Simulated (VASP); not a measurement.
# YSi (Cmcm) in VASP: a series of runs

Runs on YSi. Level: PBEsol. Tasks: single point.

All numbers are computed with VASP 6.6.1; they aren't measurements. Logs are shortened: lines on timing, memory, paths and dates and some standing lists are left out, and cuts for length are marked.

## (1) The cell of the first run

The structure is orthorhombic, space group Cmcm (No. 63). The conventional cell has a = 4.276 Å, b = 10.558 Å, c = 3.785 Å, α = 90.00°, β = 90.00°, γ = 90.00°. Within 3.9 Å of Y (site symmetry m2m) lie 7 Si at 2.93 to 3.13 Å and 8 Y at 3.52 to 3.79 Å. Si (site symmetry m2m) has 2 Si at 2.48 Å and 7 Y at 2.93 to 3.13 Å within 3.3 Å.

## (2) Single point, PBEsol (biaxial strain in the a-b plane: +1.0 %)

Input file INCAR:

```
SYSTEM = YSi
PREC = Accurate
ENCUT = 520
EDIFF = 1E-7
ISMEAR = 0
SIGMA = 0.1
LREAL = .False.
LASPH = .True.
NELM = 80
ALGO = Normal
ISIF = 2
LWAVE = .False.
LCHARG = .False.
GGA = PS
NBANDS = 40
```

Input file KPOINTS:

```
regular mesh
0
Gamma
  8 4 10
  0 0 0
```

Input file POSCAR:

```
YSi
1.0
    4.2764968200      0.0000000000      0.0000000000
    0.0000000000     10.5577829882      0.0000000000
    0.0000000000      0.0000000000      3.7852235275
Y Si
4 4
Direct
    0.5000000000      0.3596742212      0.7500000000
    0.0000000000      0.1403257788      0.2500000000
    0.0000000000      0.8596742212      0.7500000000
    0.5000000000      0.6403257788      0.2500000000
    0.5000000000      0.0762315080      0.7500000000
    0.0000000000      0.4237684920      0.2500000000
    0.0000000000      0.5762315080      0.7500000000
    0.5000000000      0.9237684920      0.2500000000
```

Potentials or basis: VASP PAW PBE potentials, release 64 (Y_sv, Si).

Run with:

```console
cat potpaw_PBE.64/Y_sv/POTCAR potpaw_PBE.64/Si/POTCAR > POTCAR
mpirun -np 1 vasp_std > vasp.out
```

OUTCAR:

```text
SYSTEM = YSi
   PREC = Accurate
   ENCUT = 520
   EDIFF = 1E-7
   ISMEAR = 0
   LREAL = .False.
   LASPH = .True.
   NELM = 80
   ISIF = 2
   GGA = PS

 ion  position               nearest neighbor table
   1  0.500  0.360  0.750-   6 2.93   6 2.93   6 2.93   6 2.93   5 2.99   7 3.13   7 3.13   4 3.52
                             4 3.52   2 3.68   2 3.68   2 3.68   2 3.68
   2  0.000  0.140  0.250-   5 2.93   5 2.93   5 2.93   5 2.93   6 2.99   8 3.13   8 3.13   3 3.52
                             3 3.52   1 3.68   1 3.68   1 3.68   1 3.68
   3  0.000  0.860  0.750-   8 2.93   8 2.93   8 2.93   8 2.93   7 2.99   5 3.13   5 3.13   2 3.52
                             2 3.52   4 3.68   4 3.68   4 3.68   4 3.68
   4  0.500  0.640  0.250-   7 2.93   7 2.93   7 2.93   7 2.93   8 2.99   6 3.13   6 3.13   1 3.52
                             1 3.52   3 3.68   3 3.68   3 3.68   3 3.68
   5  0.500  0.076  0.750-   8 2.48   8 2.48   2 2.93   2 2.93   2 2.93   2 2.93   1 2.99   3 3.13
                             3 3.13
   6  0.000  0.424  0.250-   7 2.48   7 2.48   1 2.93   1 2.93   1 2.93   1 2.93   2 2.99   4 3.13
                             4 3.13
   7  0.000  0.576  0.750-   6 2.48   6 2.48   4 2.93   4 2.93   4 2.93   4 2.93   3 2.99   1 3.13
                             1 3.13
   8  0.500  0.924  0.250-   5 2.48   5 2.48   3 2.93   3 2.93   3 2.93   3 2.93   4 2.99   2 3.13
                             2 3.13

  LATTYP: Found a simple orthorhombic cell.
 ALAT       =     3.7852235275
 B/A-ratio  =     1.1297871285
 C/A-ratio  =     2.7892099136

  Lattice vectors:

 A1 = (   0.0000000000,   0.0000000000,   3.7852235275)
 A2 = (   4.2764968200,   0.0000000000,   0.0000000000)
 A3 = (   0.0000000000,  10.5577829882,   0.0000000000)

Analysis of symmetry for initial positions (statically):
=====================================================================
 Subroutine PRICEL returns following result:

  LATTYP: Found a base centered orthorhombic cell.
 ALAT       =     4.2764968200
 B/A-ratio  =     2.4687924328
 C/A-ratio  =     0.8851224932

  Lattice vectors:

 A1 = (  -2.1382484100,   5.2788914941,   0.0000000000)
 A2 = (  -2.1382484100,  -5.2788914941,   0.0000000000)
 A3 = (   0.0000000000,   0.0000000000,   3.7852235275)

   2 primitive cells build up your supercell.

 Routine SETGRP: Setting up the symmetry group for a
 simple orthorhombic supercell.

 Subroutine GETGRP returns: Found  8 space group operations
 (whereof  4 operations were pure point group operations)
 out of a pool of  8 trial point group operations.

The static configuration has the point symmetry C_2h.
 The point group associated with its full space group is D_2h.

Analysis of symmetry for dynamics (positions and initial velocities):
=====================================================================
 Subroutine PRICEL returns following result:

  LATTYP: Found a base centered orthorhombic cell.
 ALAT       =     4.2764968200
 B/A-ratio  =     2.4687924328
 C/A-ratio  =     0.8851224932

  Lattice vectors:

 A1 = (  -2.1382484100,   5.2788914941,   0.0000000000)
 A2 = (  -2.1382484100,  -5.2788914941,   0.0000000000)
 A3 = (   0.0000000000,   0.0000000000,   3.7852235275)

   2 primitive cells build up your supercell.

 Routine SETGRP: Setting up the symmetry group for a
 simple orthorhombic supercell.

 Subroutine GETGRP returns: Found  8 space group operations
 (whereof  4 operations were pure point group operations)
 out of a pool of  8 trial point group operations.

The dynamic configuration has the point symmetry C_2h.
 The point group associated with its full space group is D_2h.

 Subroutine INISYM returns: Found  8 space group operations
 (whereof  4 operations are pure point group operations),
 and found     2 'primitive' translations

----------------------------------------------------------------------------------------

                                     Primitive cell

  volume of cell :      85.4520

  direct lattice vectors                    reciprocal lattice vectors
    -2.138248410  5.278891494  0.000000000    -0.233836255  0.094716855  0.000000000
    -2.138248410 -5.278891494  0.000000000    -0.233836255 -0.094716855  0.000000000
     0.000000000  0.000000000  3.785223528     0.000000000  0.000000000  0.264185191

  length of vectors
     5.695507148  5.695507148  3.785223528     0.252290857  0.252290857  0.264185191

  position of ions in fractional coordinates (direct lattice)
     0.859674221  0.140325779  0.750000000
     0.140325779  0.859674221  0.250000000
     0.576231508  0.423768492  0.750000000
     0.423768492  0.576231508  0.250000000

  ion indices of the primitive-cell ions
   primitive index   ion index
                 1           1
                 2           4
                 3           5
                 4           8

----------------------------------------------------------------------------------------

 KPOINTS: regular mesh

Automatic generation of k-mesh.
 Grid dimensions read from file:
 generate k-points for:    8    4   10

 Generating k-lattice:

  Cartesian coordinates                     Fractional coordinates (reciprocal lattice)
     0.029229532  0.000000000  0.000000000     0.125000000  0.000000000  0.000000000
     0.000000000  0.023679214  0.000000000     0.000000000  0.250000000  0.000000000
     0.000000000  0.000000000  0.026418519     0.000000000  0.000000000  0.100000000

  Length of vectors
     0.029229532  0.023679214  0.026418519

  Shift w.r.t. Gamma in fractional coordinates (k-lattice)
     0.000000000  0.000000000  0.000000000

 Subroutine IBZKPT returns following result:
 ===========================================

 Found     90 irreducible k-points:

 Following reciprocal coordinates:
            Coordinates               Weight
  0.000000  0.000000  0.000000      1.000000
  0.125000  0.000000  0.000000      2.000000
  0.250000  0.000000  0.000000      2.000000
  0.375000  0.000000  0.000000      2.000000
  0.500000  0.000000  0.000000      1.000000
  0.000000  0.250000  0.000000      2.000000
[... 16 lines left out ...]
  0.250000  0.250000  0.100000      8.000000
  0.375000  0.250000  0.100000      8.000000
 [... further k-points ...]
   k-points           NKPTS =     90   k-points in BZ     NKDIM =     90   number of bands    NBANDS=     40
   number of dos      NEDOS =    301   number of ions     NIONS =      8
   total plane-waves  NPLWV =  71680
   dimension x,y,z NGX =    32 NGY =   80 NGZ =   28
   dimension x,y,z NGXF=    64 NGYF=  160 NGZF=   56
   ions per type =               4   4
   NGX,Y,Z   is equivalent  to a cutoff of  12.44, 12.60, 12.30 a.u.
   NGXF,Y,Z  is equivalent  to a cutoff of  24.88, 25.19, 24.60 a.u.
 SYSTEM =  YSi
   PREC   = accura    normal or accurate (medium, high low for compatibility)
   ISTART =      0    job   : 0-new  1-cont  2-samecut
   ICHARG =      2    charge: 1-file 2-atom 10-const
   ISPIN  =      1    spin polarized calculation?
   LNONCOLLINEAR =      F non collinear calculations
   LSORBIT =      F    spin-orbit coupling
   LASPH  =      T    aspherical Exc in radial PAW
   ENCUT  =  520.0 eV  38.22 Ry    6.18 a.u.   7.95 19.63  7.04*2*pi/ulx,y,z
   NELM   =     80;   NELMIN=  2; NELMDL= -5     # of ELM steps
   EDIFF  = 0.1E-06   stopping-criterion for ELM
   LREAL  =      F    real-space projection
   EDIFFG = 0.1E-05   stopping-criterion for IOM
   NSW    =      0    number of steps for IOM
   IBRION =     -1    ionic relax: 0-MD 1-quasi-New 2-CG
   NFREE  =      0    steps in history (QN), initial steepest desc. (CG)
   ISIF   =      2    stress and relaxation
   ISYM   =      2    0-nonsym 1-usesym 2-fastsym
   POTIM  = 0.5000    time-step for ionic-motion
   TEBEG  =    0.0;   TEEND  =   0.0 temperature during run
   PSTRESS=    0.0 pullay stress
   NELECT =      60.0000    total number of electrons
   NUPDOWN=      -1.0000    fix difference up-down
   EMIN   =  10.00;   EMAX   =-10.00  energy-range for DOS
   EFERMI =   0.00;   METHOD = LEGACY
   ISMEAR =     0;   SIGMA  =   0.10  broadening in eV -4-tet -1-fermi 0-gaus
   EFERMI_NEDOS =   21; number of points for ismear=-14 and -15
   IALGO  =     38    algorithm
   IMIX   =      4    mixing-type and parameters
     AMIX     =   0.40;   BMIX     =  1.00
     AMIX_MAG =   1.60;   BMIX_MAG =  1.00
  volume/ion in A,a.u.               =      21.36       144.16
  Fermi-wavevector in a.u.,A,eV,Ry     =   1.154891  2.182428 18.147096  1.333774
  Thomas-Fermi vector in A             =   2.291524
   LORBIT       =      0    0 simple, 1 ext, 2 COOP (PROOUT), +10 PAW based schemes
   GGA     = PS    functional components
   LHFCALC =     F    Hartree Fock is set to
   AEXX    =    0.0000 exact exchange contribution
   IVDW    =     0    specifies the selected vdW correction
   LEPSILON=     F    determine dielectric tensor
   LRPA    =     F    only Hartree local field effects (RPA)
 non-spin polarized calculation
 Gauss-broadening in eV      SIGMA  =   0.10
  energy-cutoff  :      520.00
  volume of cell :      170.90
 maximum number of plane-waves:      4656
 NGX is ok and might be reduce to    32
   NGX = 15   NGY = 39   NGZ = 15

 number of electron      59.9999999 magnetization

 Free energy of the ion-electron system (eV)
  ---------------------------------------------------
  ext. energy  EPLUGINS =         0.00000000
  ---------------------------------------------------
  free energy    TOTEN  =       -57.69508140 eV

  energy without entropy =      -57.68127905  energy(sigma->0) =      -57.68818022

 E-fermi :   5.5118     XC(G=0): -10.5004

 val. band max:        5.4839213431   @ k =   0.5000   0.0000   0.3000
 cond. band min:       5.5127250365   @ k =   0.1250   0.0000   0.3000
 fundamental gap:      0.0288036933
 Fermi energy:         5.5117704993

 k-point     1 :       0.0000    0.0000    0.0000
  band No.  band energies     occupation
      1     -36.5630      2.00000
      2     -36.5328      2.00000
      3     -36.5293      2.00000
      4     -36.4990      2.00000
      5     -16.8586      2.00000
      6     -16.7181      2.00000
[... 32 lines left out ...]
     39       8.1769      0.00000
[... 988 lines left out ...]
     39       8.2448      0.00000
     40       8.3880      0.00000

 [... further k-points ...]

------------------------ aborting loop because EDIFF is reached ----------------------------------------

  FORCE on cell =-STRESS in cart. coord.  units (eV):
  Direction    XX          YY          ZZ          XY          YZ          ZX
  --------------------------------------------------------------------------------------
  -------------------------------------------------------------------------------------
  Total       -1.7825948     -2.4046117      0.0317844      0.0000000      0.0000000      0.0000000
  in kB      -16.7113215    -22.5425539      0.2979696      0.0000000      0.0000000      0.0000000
  external PRESSURE =     -12.9853019 kB  Pullay stress =       0.0000000 kB

 VOLUME and BASIS-vectors are now :
 -----------------------------------------------------------------------------
  energy-cutoff  :      520.00
  volume of cell :      170.90
      direct lattice vectors                 reciprocal lattice vectors
     4.276496820  0.000000000  0.000000000     0.233836255  0.000000000  0.000000000
     0.000000000 10.557782988  0.000000000     0.000000000  0.094716855  0.000000000
     0.000000000  0.000000000  3.785223527     0.000000000  0.000000000  0.264185191

 POSITION                                       TOTAL-FORCE (eV/Angst)
 -----------------------------------------------------------------------------------
      2.13825      3.79736      2.83892        -0.000000     -0.006962     -0.000000
      0.00000      1.48153      0.94631         0.000000      0.006962      0.000000
      0.00000      9.07625      2.83892         0.000000     -0.006962      0.000000
      2.13825      6.76042      0.94631         0.000000      0.006962      0.000000
      2.13825      0.80484      2.83892         0.000000     -0.003468     -0.000000
      0.00000      4.47406      0.94631         0.000000      0.003468     -0.000000
      0.00000      6.08373      2.83892         0.000000     -0.003468      0.000000
      2.13825      9.75295      0.94631         0.000000      0.003468     -0.000000
 -----------------------------------------------------------------------------------
    total drift:                                0.000000      0.000000      0.000000

  FREE ENERGIE OF THE ION-ELECTRON SYSTEM (eV)
  ---------------------------------------------------
  free  energy   TOTEN  =       -57.6950814030 eV

  energy  without entropy=      -57.6812790463  energy(sigma->0) =      -57.68818022
```

Wall time 5.1 min (1 thread of AMD EPYC 9R45 (Zen 5), shared host); peak memory 0.57 GiB.

What came out:

- Free energy: -57.6951 eV
- Pressure: -1.3 GPa
- Largest force: 0.007 eV/Å
- Band gap on the k mesh: zero (bands 30 and 31 overlap by 1.38 eV)

Forces on the atoms (eV/Å):
```
Y    0.000 -0.007  0.000
Y    0.000  0.007  0.000
Y    0.000 -0.007  0.000
Y    0.000  0.007  0.000
Si   0.000 -0.003  0.000
Si   0.000  0.003  0.000
Si   0.000 -0.003  0.000
Si   0.000  0.003  0.000
```

Levels at points of the mesh, in eV from the Fermi level:
```csv
k point,band 27,band 28,band 29,band 30,band 31,band 32,band 33,band 34
"(0.00, 0.00, 0.00)",-1.24,-1.10,-0.61,0.19,0.80,1.41,1.85,1.87
"(0.50, 0.00, 0.00)",-1.74,-1.74,0.65,0.65,1.06,1.06,1.29,1.29
"(0.00, 0.50, 0.00)",-1.16,-1.16,-0.20,-0.20,1.02,1.02,2.06,2.06
"(0.50, 0.50, 0.00)",-1.71,-1.71,0.51,0.51,0.84,0.84,1.45,1.45
"(0.00, 0.00, 0.50)",-1.67,-1.67,-0.98,-0.98,-0.06,-0.06,1.58,1.58
"(0.50, 0.00, 0.50)",-2.12,-2.12,-0.27,-0.27,-0.27,-0.27,2.90,2.90
"(0.00, 0.50, 0.50)",-1.92,-1.92,-0.61,-0.61,-0.61,-0.61,2.37,2.37
"(0.50, 0.50, 0.50)",-2.19,-2.19,-0.38,-0.38,-0.38,-0.38,3.11,3.11
```

Caveat: the cell differs from its parent crystal (biaxial strain in the a-b plane: +1.0 %); the PAW data sets were made with another functional, which shifts forces and pressure a little.

## (3) Single point, PBEsol (biaxial strain in the a-b plane: +2.0 %)

Input file INCAR:

```
SYSTEM = YSi
PREC = Accurate ; ENCUT = 520
EDIFF = 1E-6 ; ISMEAR = 0
SIGMA = 0.1 ; LREAL = .FALSE.
LASPH = .TRUE. ; NELM = 100
ALGO = Normal ; ISIF = 2
LWAVE = .FALSE. ; LCHARG = .FALSE.
GGA = PS ; NBANDS = 40
```

Input file KPOINTS:

```
regular mesh
0
G
  8 4 10
  0 0 0
```

Input file POSCAR:

```
YSi
1.0
    4.3188383727      0.0000000000      0.0000000000
    0.0000000000     10.6623154930      0.0000000000
    0.0000000000      0.0000000000      3.7623750957
Y Si
4 4
Direct
    0.5000000000      0.3595997847      0.7500000000
    0.0000000000      0.1404002153      0.2500000000
    0.0000000000      0.8595997847      0.7500000000
    0.5000000000      0.6404002153      0.2500000000
    0.5000000000      0.0761961361      0.7500000000
    0.0000000000      0.4238038639      0.2500000000
    0.0000000000      0.5761961361      0.7500000000
    0.5000000000      0.9238038639      0.2500000000
```

Potentials or basis: VASP PAW PBE potentials, release 64 (Y_sv, Si).

Run with:

```console
cat potpaw_PBE.64/Y_sv/POTCAR potpaw_PBE.64/Si/POTCAR > POTCAR
mpirun -np 1 vasp_std > vasp.out
```

Run time: 4.5 min. Hardware: 1 thread of AMD EPYC 9R45 (Zen 5), shared host; peak memory 0.57 GiB.

It converged, with:

```
Free energy            : -57.6329 eV
Pressure               : -2.4 GPa
Largest force          : 0.016 eV/Å
Band gap on the k mesh : zero (bands 30 and 31 overlap by 1.47 eV)
```

Forces in eV/Å, atoms in the order of the input:
```
Y    0.000  0.013  0.000
Y    0.000 -0.013  0.000
Y    0.000  0.013  0.000
Y    0.000 -0.013  0.000
Si   0.000 -0.016  0.000
Si   0.000  0.016  0.000
Si   0.000 -0.016  0.000
Si   0.000  0.016  0.000
```

Stress tensor (GPa, compression positive):
```
-3.26  0.00  0.00
 0.00 -4.36  0.00
 0.00  0.00  0.28
```

Levels at points of the mesh, in eV from the Fermi level:
```csv
k point,band 27,band 28,band 29,band 30,band 31,band 32,band 33,band 34
"(0.00, 0.00, 0.00)",-1.18,-1.09,-0.53,0.13,0.77,1.34,1.89,1.94
"(0.50, 0.00, 0.00)",-1.79,-1.79,0.74,0.74,1.01,1.01,1.32,1.32
"(0.00, 0.50, 0.00)",-1.14,-1.14,-0.20,-0.20,0.98,0.98,2.08,2.08
"(0.50, 0.50, 0.00)",-1.70,-1.70,0.60,0.60,0.79,0.79,1.53,1.53
"(0.00, 0.00, 0.50)",-1.71,-1.71,-1.00,-1.00,-0.07,-0.07,1.54,1.54
"(0.50, 0.00, 0.50)",-2.12,-2.12,-0.27,-0.27,-0.27,-0.27,2.81,2.81
"(0.00, 0.50, 0.50)",-1.94,-1.94,-0.63,-0.63,-0.63,-0.63,2.31,2.31
"(0.50, 0.50, 0.50)",-2.18,-2.18,-0.38,-0.38,-0.38,-0.38,3.02,3.02
```

Caveat: the cell differs from its parent crystal (biaxial strain in the a-b plane: +2.0 %); the PAW data sets were made with another functional, which shifts forces and pressure a little.

The gap in the log of VASP goes by the Fermi energy; the results here count the filled bands.